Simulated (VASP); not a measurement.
# Ba3Sr (Fm-3m) in VASP: notebook

The runs below take Ba3Sr through single point, with PBEsol+D3(BJ).

Program: VASP 6.6.1. These are calculated values, not measurements. Logs are shortened: lines on timing, memory, paths and dates and some standing lists are left out, and cuts for length are marked.

## 1. The cell of the first run

Symmetry: Fm-3m, No. 225, cubic system. Conventional cell: a = 10.286 Å, b = 10.286 Å, c = 10.286 Å, α = 90.00°, β = 90.00°, γ = 90.00°. Ba (site symmetry -43m) has 10 Ba at 4.45 to 5.14 Å and 4 Sr at 4.45 Å within 5.8 Å. Ba (site symmetry m-3m) has 8 Ba at 4.45 Å and 6 Sr at 5.14 Å within 5.8 Å. Sr (site symmetry m-3m) has 14 Ba at 4.45 to 5.14 Å within 5.8 Å.

## 2. Single point, PBEsol+D3(BJ)

Contents of INCAR:

```
PREC = Accurate
ENCUT = 520
EDIFF = 1E-6
ISMEAR = -1
SIGMA = 0.15
LREAL = False
LASPH = True
NELM = 100
ALGO = Normal
ISIF = 2
LWAVE = False
LCHARG = False
GGA = PS
IVDW = 12
NBANDS = 28
```

Contents of KPOINTS:

```
regular mesh
0
Gamma
  4 4 4
```

Contents of POSCAR:

```
Ba3Sr
1.0
    0.0000000000      5.1430820010      5.1430820010
    5.1430820010      0.0000000000      5.1430820010
    5.1430820010      5.1430820010      0.0000000000
Ba Sr
3 1
Direct
    0.2500000000      0.2500000000      0.2500000000
    0.7500000000      0.7500000000      0.7500000000
    0.5000000000      0.5000000000      0.5000000000
    0.0000000000      0.0000000000      0.0000000000
```

Potentials or basis: VASP PAW PBE potentials, release 64 (Ba_sv, Sr_sv).

The run is started by

```console
$ cat potpaw_PBE.64/Ba_sv/POTCAR potpaw_PBE.64/Sr_sv/POTCAR > POTCAR
$ mpirun -np 1 vasp_std > vasp.out
```

OUTCAR:

```text
PREC = Accurate
   ENCUT = 520
   EDIFF = 1E-6
   ISMEAR = -1
   LREAL = False
   LASPH = True
   NELM = 100
   ISIF = 2
   GGA = PS
   IVDW = 12
 IVDW          = 12

 ion  position               nearest neighbor table
   1  0.250  0.250  0.250-   4 4.45   4 4.45   4 4.45   3 4.45   4 4.45   3 4.45   3 4.45   3 4.45

   2  0.750  0.750  0.750-   3 4.45   3 4.45   3 4.45   3 4.45   4 4.45   4 4.45   4 4.45   4 4.45

   3  0.500  0.500  0.500-   1 4.45   1 4.45   1 4.45   1 4.45   2 4.45   2 4.45   2 4.45   2 4.45

   4  0.000  0.000  0.000-   2 4.45   2 4.45   2 4.45   1 4.45   2 4.45   1 4.45   1 4.45   1 4.45

  LATTYP: Found a face centered cubic cell.
 ALAT       =    10.2861640020

  Lattice vectors:

 A1 = (   0.0000000000,   5.1430820010,   5.1430820010)
 A2 = (   5.1430820010,   0.0000000000,   5.1430820010)
 A3 = (   5.1430820010,   5.1430820010,   0.0000000000)

Analysis of symmetry for initial positions (statically):
=====================================================================
 Subroutine PRICEL returns:
 Original cell was already a primitive cell.

 Routine SETGRP: Setting up the symmetry group for a
 face centered cubic supercell.

 Subroutine GETGRP returns: Found 48 space group operations
 (whereof 48 operations were pure point group operations)
 out of a pool of 48 trial point group operations.

The static configuration has the point symmetry O_h .

Analysis of symmetry for dynamics (positions and initial velocities):
=====================================================================
 Subroutine PRICEL returns:
 Original cell was already a primitive cell.

 Routine SETGRP: Setting up the symmetry group for a
 face centered cubic supercell.

 Subroutine GETGRP returns: Found 48 space group operations
 (whereof 48 operations were pure point group operations)
 out of a pool of 48 trial point group operations.

The dynamic configuration has the point symmetry O_h .

 Subroutine INISYM returns: Found 48 space group operations
 (whereof 48 operations are pure point group operations),
 and found     1 'primitive' translations

----------------------------------------------------------------------------------------

                                     Primitive cell

  volume of cell :     272.0823

  direct lattice vectors                    reciprocal lattice vectors
     0.000000000  5.143082001  5.143082001    -0.097217972  0.097217972  0.097217972
     5.143082001  0.000000000  5.143082001     0.097217972 -0.097217972  0.097217972
     5.143082001  5.143082001  0.000000000     0.097217972  0.097217972 -0.097217972

  length of vectors
     7.273416318  7.273416318  7.273416318     0.168386466  0.168386466  0.168386466

  position of ions in fractional coordinates (direct lattice)
     0.250000000  0.250000000  0.250000000
     0.750000000  0.750000000  0.750000000
     0.500000000  0.500000000  0.500000000
     0.000000000  0.000000000  0.000000000

  ion indices of the primitive-cell ions
   primitive index   ion index
                 1           1
                 2           2
                 3           3
                 4           4

----------------------------------------------------------------------------------------

 KPOINTS: regular mesh

Automatic generation of k-mesh.
 Grid dimensions read from file:
 generate k-points for:    4    4    4

 Generating k-lattice:

  Cartesian coordinates                     Fractional coordinates (reciprocal lattice)
    -0.024304493  0.024304493  0.024304493     0.250000000  0.000000000  0.000000000
     0.024304493 -0.024304493  0.024304493     0.000000000  0.250000000  0.000000000
     0.024304493  0.024304493 -0.024304493     0.000000000  0.000000000  0.250000000

  Length of vectors
     0.042096617  0.042096617  0.042096617

  Shift w.r.t. Gamma in fractional coordinates (k-lattice)
     0.000000000  0.000000000  0.000000000

 Subroutine IBZKPT returns following result:
 ===========================================

 Found      8 irreducible k-points:

 Following reciprocal coordinates:
            Coordinates               Weight
  0.000000  0.000000  0.000000      1.000000
  0.250000  0.000000  0.000000      8.000000
  0.500000  0.000000  0.000000      4.000000
  0.250000  0.250000  0.000000      6.000000
  0.500000  0.250000  0.000000     24.000000
 -0.250000  0.250000  0.000000     12.000000
  0.500000  0.500000  0.000000      3.000000
 -0.250000  0.500000  0.250000      6.000000
   k-points           NKPTS =      8   k-points in BZ     NKDIM =      8   number of bands    NBANDS=     28
   number of dos      NEDOS =    301   number of ions     NIONS =      4
   total plane-waves  NPLWV = 157464
   dimension x,y,z NGX =    54 NGY =   54 NGZ =   54
   dimension x,y,z NGXF=   108 NGYF=  108 NGZF=  108
   ions per type =               3   1
   NGX,Y,Z   is equivalent  to a cutoff of  12.34, 12.34, 12.34 a.u.
   NGXF,Y,Z  is equivalent  to a cutoff of  24.69, 24.69, 24.69 a.u.
 SYSTEM =  unknown system
   PREC   = accura    normal or accurate (medium, high low for compatibility)
   ISTART =      0    job   : 0-new  1-cont  2-samecut
   ICHARG =      2    charge: 1-file 2-atom 10-const
   ISPIN  =      1    spin polarized calculation?
   LNONCOLLINEAR =      F non collinear calculations
   LSORBIT =      F    spin-orbit coupling
   LASPH  =      T    aspherical Exc in radial PAW
   ENCUT  =  520.0 eV  38.22 Ry    6.18 a.u.  13.52 13.52 13.52*2*pi/ulx,y,z
   NELM   =    100;   NELMIN=  2; NELMDL= -5     # of ELM steps
   EDIFF  = 0.1E-05   stopping-criterion for ELM
   LREAL  =      F    real-space projection
   EDIFFG = 0.1E-04   stopping-criterion for IOM
   NSW    =      0    number of steps for IOM
   IBRION =     -1    ionic relax: 0-MD 1-quasi-New 2-CG
   NFREE  =      0    steps in history (QN), initial steepest desc. (CG)
   ISIF   =      2    stress and relaxation
   ISYM   =      2    0-nonsym 1-usesym 2-fastsym
   POTIM  = 0.5000    time-step for ionic-motion
   TEBEG  =    0.0;   TEEND  =   0.0 temperature during run
   PSTRESS=    0.0 pullay stress
   NELECT =      40.0000    total number of electrons
   NUPDOWN=      -1.0000    fix difference up-down
   EMIN   =  10.00;   EMAX   =-10.00  energy-range for DOS
   EFERMI =   0.00;   METHOD = LEGACY
   ISMEAR =    -1;   SIGMA  =   0.15  broadening in eV -4-tet -1-fermi 0-gaus
   EFERMI_NEDOS =   21; number of points for ismear=-14 and -15
   IALGO  =     38    algorithm
   IMIX   =      4    mixing-type and parameters
     AMIX     =   0.40;   BMIX     =  1.00
     AMIX_MAG =   1.60;   BMIX_MAG =  1.00
  volume/ion in A,a.u.               =      68.02       459.03
  Fermi-wavevector in a.u.,A,eV,Ry     =   0.864028  1.632777 10.157364  0.746545
  Thomas-Fermi vector in A             =   1.982065
   LORBIT       =      0    0 simple, 1 ext, 2 COOP (PROOUT), +10 PAW based schemes
   GGA     = PS    functional components
   LHFCALC =     F    Hartree Fock is set to
   AEXX    =    0.0000 exact exchange contribution
   IVDW    =    12    specifies the selected vdW correction
   LEPSILON=     F    determine dielectric tensor
   LRPA    =     F    only Hartree local field effects (RPA)
 non-spin polarized calculation
  energy-cutoff  :      520.00
  volume of cell :      272.08
 maximum number of plane-waves:      7391
   NGX = 27   NGY = 27   NGZ = 27

 number of electron      39.9999997 magnetization

 Free energy of the ion-electron system (eV)
  ---------------------------------------------------
  ext. energy  EPLUGINS =         0.00000000
  ---------------------------------------------------
  free energy    TOTEN  =        -8.28593179 eV

  energy without entropy =       -7.82030058  energy(sigma->0) =       -8.05311619

 E-fermi :   1.1870     XC(G=0):  -7.1467

 val. band max:        1.1794313194   @ k =   0.2500   0.2500   0.0000
 cond. band min:       1.2249621098   @ k =  -0.2500   0.2500   0.0000
 fundamental gap:      0.0455307903
 Fermi energy:         1.1869603467

 k-point     1 :       0.0000    0.0000    0.0000
  band No.  band energies     occupation
      1     -35.5735      2.00000
      2     -27.8606      2.00000
      3     -27.8264      2.00000
      4     -27.8193      2.00000
      5     -17.5488      2.00000
      6     -17.5488      2.00000
[... 20 lines left out ...]
     27       3.0317      0.00001
     28       3.0318      0.00001

 k-point     2 :       0.2500    0.0000    0.0000
  band No.  band energies     occupation
      1     -35.5734      2.00000
      2     -27.8567      2.00000
      3     -27.8273      2.00000
      4     -27.8223      2.00000
      5     -17.5489      2.00000
      6     -17.5489      2.00000
[... 20 lines left out ...]
     27       2.7370      0.00007
     28       3.0753      0.00001

 k-point     3 :       0.5000    0.0000    0.0000
  band No.  band energies     occupation
      1     -35.5734      2.00000
      2     -27.8518      2.00000
      3     -27.8293      2.00000
      4     -27.8252      2.00000
      5     -17.5490      2.00000
      6     -17.5490      2.00000
[... 20 lines left out ...]
     27       2.2287      0.00192
     28       2.2287      0.00192

 k-point     4 :       0.2500    0.2500    0.0000
  band No.  band energies     occupation
      1     -35.5735      2.00000
      2     -27.8553      2.00000
      3     -27.8274      2.00000
      4     -27.8236      2.00000
      5     -17.5490      2.00000
      6     -17.5490      2.00000
[... 20 lines left out ...]
     27       2.8904      0.00002
     28       3.2880      0.00000

 k-point     5 :       0.5000    0.2500    0.0000
  band No.  band energies     occupation
      1     -35.5734      2.00000
      2     -27.8500      2.00000
      3     -27.8290      2.00000
      4     -27.8274      2.00000
      5     -17.5490      2.00000
      6     -17.5490      2.00000
[... 20 lines left out ...]
     27       2.4765      0.00037
     28       2.5831      0.00018

 k-point     6 :      -0.2500    0.2500    0.0000
  band No.  band energies     occupation
      1     -35.5734      2.00000
      2     -27.8520      2.00000
      3     -27.8283      2.00000
      4     -27.8260      2.00000
      5     -17.5490      2.00000
      6     -17.5489      2.00000
[... 20 lines left out ...]
     27       2.4415      0.00047
     28       2.9247      0.00002

 k-point     7 :       0.5000    0.5000    0.0000
  band No.  band energies     occupation
      1     -35.5734      2.00000
      2     -27.8478      2.00000
      3     -27.8303      2.00000
      4     -27.8283      2.00000
      5     -17.5491      2.00000
      6     -17.5491      2.00000
[... 20 lines left out ...]
     27       2.8725      0.00003
     28       2.8725      0.00003

 k-point     8 :      -0.2500    0.5000    0.2500
  band No.  band energies     occupation
      1     -35.5734      2.00000
      2     -27.8478      2.00000
      3     -27.8293      2.00000
      4     -27.8293      2.00000
      5     -17.5491      2.00000
      6     -17.5489      2.00000
[... 20 lines left out ...]
     27       2.3115      0.00111
     28       2.5197      0.00028

------------------------ aborting loop because EDIFF is reached ----------------------------------------

 Edisp (eV)   -0.87293

 E8    (eV) :    -0.6825

  FORCE on cell =-STRESS in cart. coord.  units (eV):
  Direction    XX          YY          ZZ          XY          YZ          ZX
  --------------------------------------------------------------------------------------
  -------------------------------------------------------------------------------------
  Total      -3.12219    -3.12219    -3.12219    -0.00000     0.00000     0.00000
  in kB     -18.38528   -18.38528   -18.38528    -0.00000     0.00000     0.00000
  external pressure =      -18.39 kB  Pullay stress =        0.00 kB

 VOLUME and BASIS-vectors are now :
 -----------------------------------------------------------------------------
  energy-cutoff  :      520.00
  volume of cell :      272.08
      direct lattice vectors                 reciprocal lattice vectors
     0.000000000  5.143082001  5.143082001    -0.097217972  0.097217972  0.097217972
     5.143082001  0.000000000  5.143082001     0.097217972 -0.097217972  0.097217972
     5.143082001  5.143082001  0.000000000     0.097217972  0.097217972 -0.097217972

 POSITION                                       TOTAL-FORCE (eV/Angst)
 -----------------------------------------------------------------------------------
      2.57154      2.57154      2.57154         0.000000     -0.000000      0.000000
      7.71462      7.71462      7.71462         0.000000     -0.000000     -0.000000
      5.14308      5.14308      5.14308        -0.000000      0.000000     -0.000000
      0.00000      0.00000      0.00000        -0.000000      0.000000     -0.000000
 -----------------------------------------------------------------------------------
    total drift:                                0.000000      0.000000     -0.000000

  FREE ENERGIE OF THE ION-ELECTRON SYSTEM (eV)
  ---------------------------------------------------
  free  energy   TOTEN  =        -9.1588629979 eV

  energy  without entropy=       -8.6932317928  energy(sigma->0) =       -8.92604740
```

Wall time 37 s (1 thread of AMD EPYC 9R45 (Zen 5), shared host); peak memory 0.37 GiB.

Results:

```yaml
Free_energy: -9.1589 eV
Pressure: -1.8 GPa
Band_gap_on_the_k_mesh: zero (band 20 reaches 1.39 eV, above the bottom of band 21 at 1.18 eV)
Dispersion_energy_per_atom: -0.218 eV
```

Levels at points of the mesh, in eV from the Fermi level:
```
           k point  band 17  band 18  band 19  band 20  band 21  band 22  band 23  band 24
(0.00, 0.00, 0.00)    -2.89    -0.31    -0.31     0.21     0.21     0.21     0.59     0.59
(0.50, 0.00, 0.00)    -1.63    -1.50     0.05     0.05     0.42     0.42     0.44     0.53
(0.50, 0.50, 0.00)    -1.34    -1.17    -0.82    -0.75     0.72     0.72     0.78     0.78
```

Caveat: the PAW data sets were made with another functional, which shifts forces and pressure a little; spin-orbit coupling is left out, which moves the levels of the heavy elements; pairwise dispersion overbinds metals, which lowers pressure and volume.

## 3. Single point, PBEsol+D3(BJ)

This run uses another cell than the first one, of 70.54 Å³/atom, 1.037 times its volume.

Contents of INCAR:

```
SYSTEM = Ba3Sr
PREC = Accurate ; ENCUT = 520
EDIFF = 1E-7 ; ISMEAR = -1
SIGMA = 0.15 ; LREAL = .False.
LASPH = .True. ; NELM = 100
ALGO = Normal ; ISIF = 2
LWAVE = .False. ; LCHARG = .True.
GGA = PS ; IVDW = 12
LELF = .True. ; LVHAR = .True.
NBANDS = 28
```

Contents of KPOINTS:

```
regular mesh
0
Gamma
  4 4 4
  0 0 0
```

Contents of POSCAR:

```
Ba3Sr
1.0
    0.0000000000      5.2058086952      5.2058086952
    5.2058086952      0.0000000000      5.2058086952
    5.2058086952      5.2058086952      0.0000000000
Ba Sr
3 1
Direct
    0.2500000000      0.2500000000      0.2500000000
    0.7500000000      0.7500000000      0.7500000000
    0.5000000000      0.5000000000      0.5000000000
    0.0000000000      0.0000000000      0.0000000000
```

Potentials or basis: VASP PAW PBE potentials, release 64 (Ba_sv, Sr_sv).

The run is started by

```console
$ cat potpaw_PBE.64/Ba_sv/POTCAR potpaw_PBE.64/Sr_sv/POTCAR > POTCAR
$ mpirun -np 1 vasp_std > vasp.out
```

Wall time 50 s (1 thread of AMD EPYC 9R45 (Zen 5), shared host); peak memory 0.41 GiB.

It converged, with:

| Quantity | Value |
| --- | --- |
| Free energy | -9.0386 eV |
| Pressure | -2.0 GPa |
| Band gap on the k mesh | zero (band 20 reaches 1.28 eV, above the bottom of band 21 at 1.10 eV) |
| Dispersion energy per atom | -0.210 eV |

Levels at points of the mesh, in eV from the Fermi level:
| k point | band 17 | band 18 | band 19 | band 20 | band 21 | band 22 | band 23 | band 24 |
| --- | --- | --- | --- | --- | --- | --- | --- | --- |
| (0.00, 0.00, 0.00) | -2.86 | -0.27 | -0.27 | 0.19 | 0.19 | 0.19 | 0.57 | 0.57 |
| (0.50, 0.00, 0.00) | -1.64 | -1.51 | 0.05 | 0.05 | 0.41 | 0.41 | 0.43 | 0.51 |
| (0.50, 0.50, 0.00) | -1.34 | -1.18 | -0.82 | -0.73 | 0.66 | 0.66 | 0.77 | 0.77 |

Caveat: the PAW data sets were made with another functional, which shifts forces and pressure a little; spin-orbit coupling is left out, which moves the levels of the heavy elements; pairwise dispersion overbinds metals, which lowers pressure and volume.
